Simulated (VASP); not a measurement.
# Al2Zn (P-3m1) in VASP: further runs

Al2Zn is run at these levels: PBEsol; tasks: single point.

Program: VASP 6.6.1. These are calculated values, not measurements. Logs are shortened: lines on timing, memory, paths and dates and some standing lists are left out, and cuts for length are marked.

**1. The cell of the first run**

Symmetry: P-3m1, No. 164, trigonal system. The conventional cell has a = 2.860 Å, b = 2.860 Å, c = 6.604 Å, α = 90.00°, β = 90.00°, γ = 120.00°. Al (site symmetry 3m) has 3 Zn at 2.54 Å and 9 Al at 2.86 to 3.19 Å within 3.4 Å. Zn (site symmetry -3m) has 6 Al at 2.54 Å and 6 Zn at 2.86 Å within 3.4 Å.

**2. Single point, PBEsol**

INCAR

```
SYSTEM = Al2Zn
PREC = Accurate
ENCUT = 520
EDIFF = 1E-7
ISMEAR = 0
SIGMA = 0.15
LREAL = .False.
LASPH = .True.
NELM = 100
ALGO = Fast
ISIF = 2
LWAVE = .False.
LCHARG = .False.
GGA = PS
NBANDS = 16
```

KPOINTS

```
regular mesh
0
Gamma
  18 18 6
  0 0 0
```

POSCAR

```
Al2Zn
1.0
    2.8597709237      0.0000000000      0.0000000000
   -1.4298854619      2.4766342689      0.0000000000
    0.0000000000      0.0000000000      6.6040689940
Al Zn
2 1
Direct
    0.3333333333      0.6666666667      0.2929301589
    0.6666666667      0.3333333333      0.7070698411
    0.0000000000      0.0000000000      0.0000000000
```

Potentials or basis: VASP PAW PBE potentials, release 64 (Al, Zn).

Command:

```
> cat potpaw_PBE.64/Al/POTCAR potpaw_PBE.64/Zn/POTCAR > POTCAR
> mpirun -np 1 vasp_std > vasp.out
```

OUTCAR:

```text
SYSTEM = Al2Zn
   PREC = Accurate
   ENCUT = 520
   EDIFF = 1E-7
   ISMEAR = 0
   LREAL = .False.
   LASPH = .True.
   NELM = 100
   ISIF = 2
   GGA = PS

 ion  position               nearest neighbor table
   1  0.333  0.667  0.293-   3 2.54   3 2.54   3 2.54   2 3.19   2 3.19   2 3.19
   2  0.667  0.333  0.707-   3 2.54   3 2.54   3 2.54   1 3.19   1 3.19   1 3.19
   3  0.000  0.000  0.000-   1 2.54   2 2.54   2 2.54   1 2.54   2 2.54   1 2.54

  LATTYP: Found a hexagonal cell.
 ALAT       =     2.8597709237
 C/A-ratio  =     2.3093000000

  Lattice vectors:

 A1 = (   2.8597709237,   0.0000000000,   0.0000000000)
 A2 = (  -1.4298854619,   2.4766342689,   0.0000000000)
 A3 = (   0.0000000000,   0.0000000000,   6.6040689940)

Analysis of symmetry for initial positions (statically):
=====================================================================
 Subroutine PRICEL returns:
 Original cell was already a primitive cell.

 Routine SETGRP: Setting up the symmetry group for a
 hexagonal supercell.

 Subroutine GETGRP returns: Found 12 space group operations
 (whereof 12 operations were pure point group operations)
 out of a pool of 24 trial point group operations.

The static configuration has the point symmetry D_3d.

Analysis of symmetry for dynamics (positions and initial velocities):
=====================================================================
 Subroutine PRICEL returns:
 Original cell was already a primitive cell.

 Routine SETGRP: Setting up the symmetry group for a
 hexagonal supercell.

 Subroutine GETGRP returns: Found 12 space group operations
 (whereof 12 operations were pure point group operations)
 out of a pool of 24 trial point group operations.

The dynamic configuration has the point symmetry D_3d.

 Subroutine INISYM returns: Found 12 space group operations
 (whereof 12 operations are pure point group operations),
 and found     1 'primitive' translations

----------------------------------------------------------------------------------------

                                     Primitive cell

  volume of cell :      46.7740

  direct lattice vectors                    reciprocal lattice vectors
     2.859770924  0.000000000  0.000000000     0.349678358  0.201886894  0.000000000
    -1.429885462  2.476634269  0.000000000     0.000000000  0.403773788  0.000000000
     0.000000000  0.000000000  6.604068994     0.000000000  0.000000000  0.151421798

  length of vectors
     2.859770924  2.859770924  6.604068994     0.403773788  0.403773788  0.151421798

  position of ions in fractional coordinates (direct lattice)
     0.333333333  0.666666667  0.292930159
     0.666666667  0.333333333  0.707069841
     0.000000000  0.000000000  0.000000000

  ion indices of the primitive-cell ions
   primitive index   ion index
                 1           1
                 2           2
                 3           3

----------------------------------------------------------------------------------------

 KPOINTS: regular mesh

Automatic generation of k-mesh.
 Grid dimensions read from file:
 generate k-points for:   18   18    6

 Generating k-lattice:

  Cartesian coordinates                     Fractional coordinates (reciprocal lattice)
     0.019426575  0.011215939  0.000000000     0.055555556  0.000000000  0.000000000
     0.000000000  0.022431877  0.000000000     0.000000000  0.055555556  0.000000000
     0.000000000  0.000000000  0.025236966     0.000000000  0.000000000  0.166666667

  Length of vectors
     0.022431877  0.022431877  0.025236966

  Shift w.r.t. Gamma in fractional coordinates (k-lattice)
     0.000000000  0.000000000  0.000000000

 Subroutine IBZKPT returns following result:
 ===========================================

 Found    202 irreducible k-points:

 Following reciprocal coordinates:
            Coordinates               Weight
  0.000000  0.000000  0.000000      1.000000
  0.055556  0.000000  0.000000      6.000000
  0.111111  0.000000  0.000000      6.000000
  0.166667  0.000000  0.000000      6.000000
  0.222222 -0.000000  0.000000      6.000000
  0.277778 -0.000000  0.000000      6.000000
[... 16 lines left out ...]
  0.333333  0.111111  0.000000     12.000000
  0.388889  0.111111  0.000000     12.000000
 [... further k-points ...]
   k-points           NKPTS =    202   k-points in BZ     NKDIM =    202   number of bands    NBANDS=     16
   number of dos      NEDOS =    301   number of ions     NIONS =      3
   total plane-waves  NPLWV =  28800
   dimension x,y,z NGX =    24 NGY =   24 NGZ =   50
   dimension x,y,z NGXF=    48 NGYF=   48 NGZF=  100
   ions per type =               2   1
   NGX,Y,Z   is equivalent  to a cutoff of  13.95, 13.95, 12.59 a.u.
   NGXF,Y,Z  is equivalent  to a cutoff of  27.90, 27.90, 25.17 a.u.
 SYSTEM =  Al2Zn
   PREC   = accura    normal or accurate (medium, high low for compatibility)
   ISTART =      0    job   : 0-new  1-cont  2-samecut
   ICHARG =      2    charge: 1-file 2-atom 10-const
   ISPIN  =      1    spin polarized calculation?
   LNONCOLLINEAR =      F non collinear calculations
   LSORBIT =      F    spin-orbit coupling
   LASPH  =      T    aspherical Exc in radial PAW
   ENCUT  =  520.0 eV  38.22 Ry    6.18 a.u.   5.32  5.32 12.28*2*pi/ulx,y,z
   NELM   =    100;   NELMIN=  2; NELMDL= -5     # of ELM steps
   EDIFF  = 0.1E-06   stopping-criterion for ELM
   LREAL  =      F    real-space projection
   EDIFFG = 0.1E-05   stopping-criterion for IOM
   NSW    =      0    number of steps for IOM
   IBRION =     -1    ionic relax: 0-MD 1-quasi-New 2-CG
   NFREE  =      0    steps in history (QN), initial steepest desc. (CG)
   ISIF   =      2    stress and relaxation
   ISYM   =      2    0-nonsym 1-usesym 2-fastsym
   POTIM  = 0.5000    time-step for ionic-motion
   TEBEG  =    0.0;   TEEND  =   0.0 temperature during run
   PSTRESS=    0.0 pullay stress
   NELECT =      18.0000    total number of electrons
   NUPDOWN=      -1.0000    fix difference up-down
   EMIN   =  10.00;   EMAX   =-10.00  energy-range for DOS
   EFERMI =   0.00;   METHOD = LEGACY
   ISMEAR =     0;   SIGMA  =   0.15  broadening in eV -4-tet -1-fermi 0-gaus
   EFERMI_NEDOS =   21; number of points for ismear=-14 and -15
   IALGO  =     68    algorithm
   IMIX   =      4    mixing-type and parameters
     AMIX     =   0.40;   BMIX     =  1.00
     AMIX_MAG =   1.60;   BMIX_MAG =  1.00
  volume/ion in A,a.u.               =      15.59       105.22
  Fermi-wavevector in a.u.,A,eV,Ry     =   1.190778  2.250244 19.292408  1.417952
  Thomas-Fermi vector in A             =   2.326855
   LORBIT       =      0    0 simple, 1 ext, 2 COOP (PROOUT), +10 PAW based schemes
   GGA     = PS    functional components
   LHFCALC =     F    Hartree Fock is set to
   AEXX    =    0.0000 exact exchange contribution
   IVDW    =     0    specifies the selected vdW correction
   LEPSILON=     F    determine dielectric tensor
   LRPA    =     F    only Hartree local field effects (RPA)
 non-spin polarized calculation
 RMM-DIIS sequential band-by-band and
 Gauss-broadening in eV      SIGMA  =   0.15
  energy-cutoff  :      520.00
  volume of cell :       46.77
 maximum number of plane-waves:      1285
 NGX is ok and might be reduce to    24
   NGX = 11   NGY = 11   NGZ = 25

 number of electron      18.0000011 magnetization

 Free energy of the ion-electron system (eV)
  ---------------------------------------------------
  ext. energy  EPLUGINS =         0.00000000
  ---------------------------------------------------
  free energy    TOTEN  =        -9.27538513 eV

  energy without entropy =       -9.26317951  energy(sigma->0) =       -9.26928232

 E-fermi :   6.7789     XC(G=0): -10.8042

 val. band max:        6.7748245297   @ k =  -0.1111   0.5000   0.3333
 cond. band min:       6.7879793838   @ k =   0.2778   0.2222   0.0000
 fundamental gap:      0.0131548540
 Fermi energy:         6.7789160506

 k-point     1 :       0.0000    0.0000    0.0000
  band No.  band energies     occupation
      1      -4.6984      2.00000
      2      -1.9019      2.00000
      3      -1.6533      2.00000
      4      -1.3541      2.00000
      5      -1.3541      2.00000
      6      -1.1227      2.00000
[... 8 lines left out ...]
     15      19.9059      0.00000
     16      19.9170      0.00000

 k-point     2 :       0.0556    0.0000    0.0000
  band No.  band energies     occupation
      1      -4.6228      2.00000
      2      -1.8750      2.00000
      3      -1.6625      2.00000
      4      -1.3581      2.00000
      5      -1.3392      2.00000
      6      -1.1257      2.00000
[... 8 lines left out ...]
     15      18.9140      0.00000
     16      19.1994      0.00000

 k-point     3 :       0.1111    0.0000    0.0000
  band No.  band energies     occupation
      1      -4.3972      2.00000
      2      -1.8029      2.00000
      3      -1.6872      2.00000
      4      -1.3743      2.00000
      5      -1.2967      2.00000
      6      -1.1337      2.00000
[... 8 lines left out ...]
     15      18.0446      0.00000
     16      18.3546      0.00000

 k-point     4 :       0.1667    0.0000    0.0000
  band No.  band energies     occupation
      1      -4.0259      2.00000
      2      -1.7360      2.00000
      3      -1.6986      2.00000
      4      -1.3911      2.00000
      5      -1.2353      2.00000
      6      -1.1409      2.00000
[... 8 lines left out ...]
     15      16.9961      0.00000
     16      17.2863      0.00000
[... 324 lines left out ...]
 k-point    22 :       0.2778    0.1111    0.0000
  band No.  band energies     occupation
      1      -2.1364      2.00000
      2      -1.8220      2.00000
      3      -1.5927      2.00000
      4      -1.2785      2.00000
      5      -1.2075      2.00000
      6      -0.6870      2.00000
[... 8 lines left out ...]
     15      13.6195      0.00000
     16      14.5011      0.00000

 k-point    23 :       0.3333    0.1111    0.0000
  band No.  band energies     occupation
      1      -1.9271      2.00000
      2      -1.7605      2.00000
      3      -1.5291      2.00000
      4      -1.2877      2.00000
      5      -1.0517      2.00000
      6      -0.1567      2.00000
[... 8 lines left out ...]
     15      13.8362      0.00000
     16      14.2716      0.00000

 k-point    24 :       0.3889    0.1111    0.0000
  band No.  band energies     occupation
      1      -1.9254      2.00000
      2      -1.7411      2.00000
      3      -1.4403      2.00000
      4      -1.3016      2.00000
      5      -0.9524      2.00000
      6       0.7729      2.00000
[... 8 lines left out ...]
     15      13.7996      0.00000
     16      14.8420      0.00000

 [... further k-points ...]
[... 5 lines left out ...]
  --------------------------------------------------------------------------------------
  -------------------------------------------------------------------------------------
  Total        1.0856941      1.0856941      2.3799345     -0.0000000      0.0000000     -0.0000000
  in kB       37.1888989     37.1888989     81.5212565     -0.0000000      0.0000000     -0.0000000
  external PRESSURE =      51.9663514 kB  Pullay stress =       0.0000000 kB

 VOLUME and BASIS-vectors are now :
 -----------------------------------------------------------------------------
  energy-cutoff  :      520.00
  volume of cell :       46.77
      direct lattice vectors                 reciprocal lattice vectors
     2.859770924  0.000000000  0.000000000     0.349678358  0.201886894  0.000000000
    -1.429885462  2.476634269  0.000000000     0.000000000  0.403773788  0.000000000
     0.000000000  0.000000000  6.604068994     0.000000000  0.000000000  0.151421798

 POSITION                                       TOTAL-FORCE (eV/Angst)
 -----------------------------------------------------------------------------------
     -0.00000      1.65109      1.93453        -0.000000      0.000000      1.773991
      1.42989      0.82554      4.66954         0.000000     -0.000000     -1.773991
      0.00000      0.00000      0.00000         0.000000      0.000000      0.000000
 -----------------------------------------------------------------------------------
    total drift:                               -0.000000      0.000000     -0.000000

  FREE ENERGIE OF THE ION-ELECTRON SYSTEM (eV)
  ---------------------------------------------------
  free  energy   TOTEN  =        -9.2753851282 eV

  energy  without entropy=       -9.2631795120  energy(sigma->0) =       -9.26928232
```

Run time: 3.8 min. Hardware: 1 thread of Intel Xeon 8259CL, shared host; peak memory 0.28 GiB.

What came out:

```
Free energy            : -9.2754 eV
Pressure               : 5.2 GPa
Largest force          : 1.774 eV/Å
Band gap on the k mesh : zero (bands 9 and 10 overlap by 4.22 eV)
```

Forces in eV/Å, atoms in the order of the input:
```
Al   0.000  0.000  1.774
Al   0.000  0.000 -1.774
Zn   0.000  0.000  0.000
```

Stress tensor (GPa, compression positive):
```
3.72 0.00 0.00
0.00 3.72 0.00
0.00 0.00 8.15
```

Caveat: the cell stands under pressure; the PAW data sets were made with another functional, which shifts forces and pressure a little.

(Continued in part 2 of 2.)
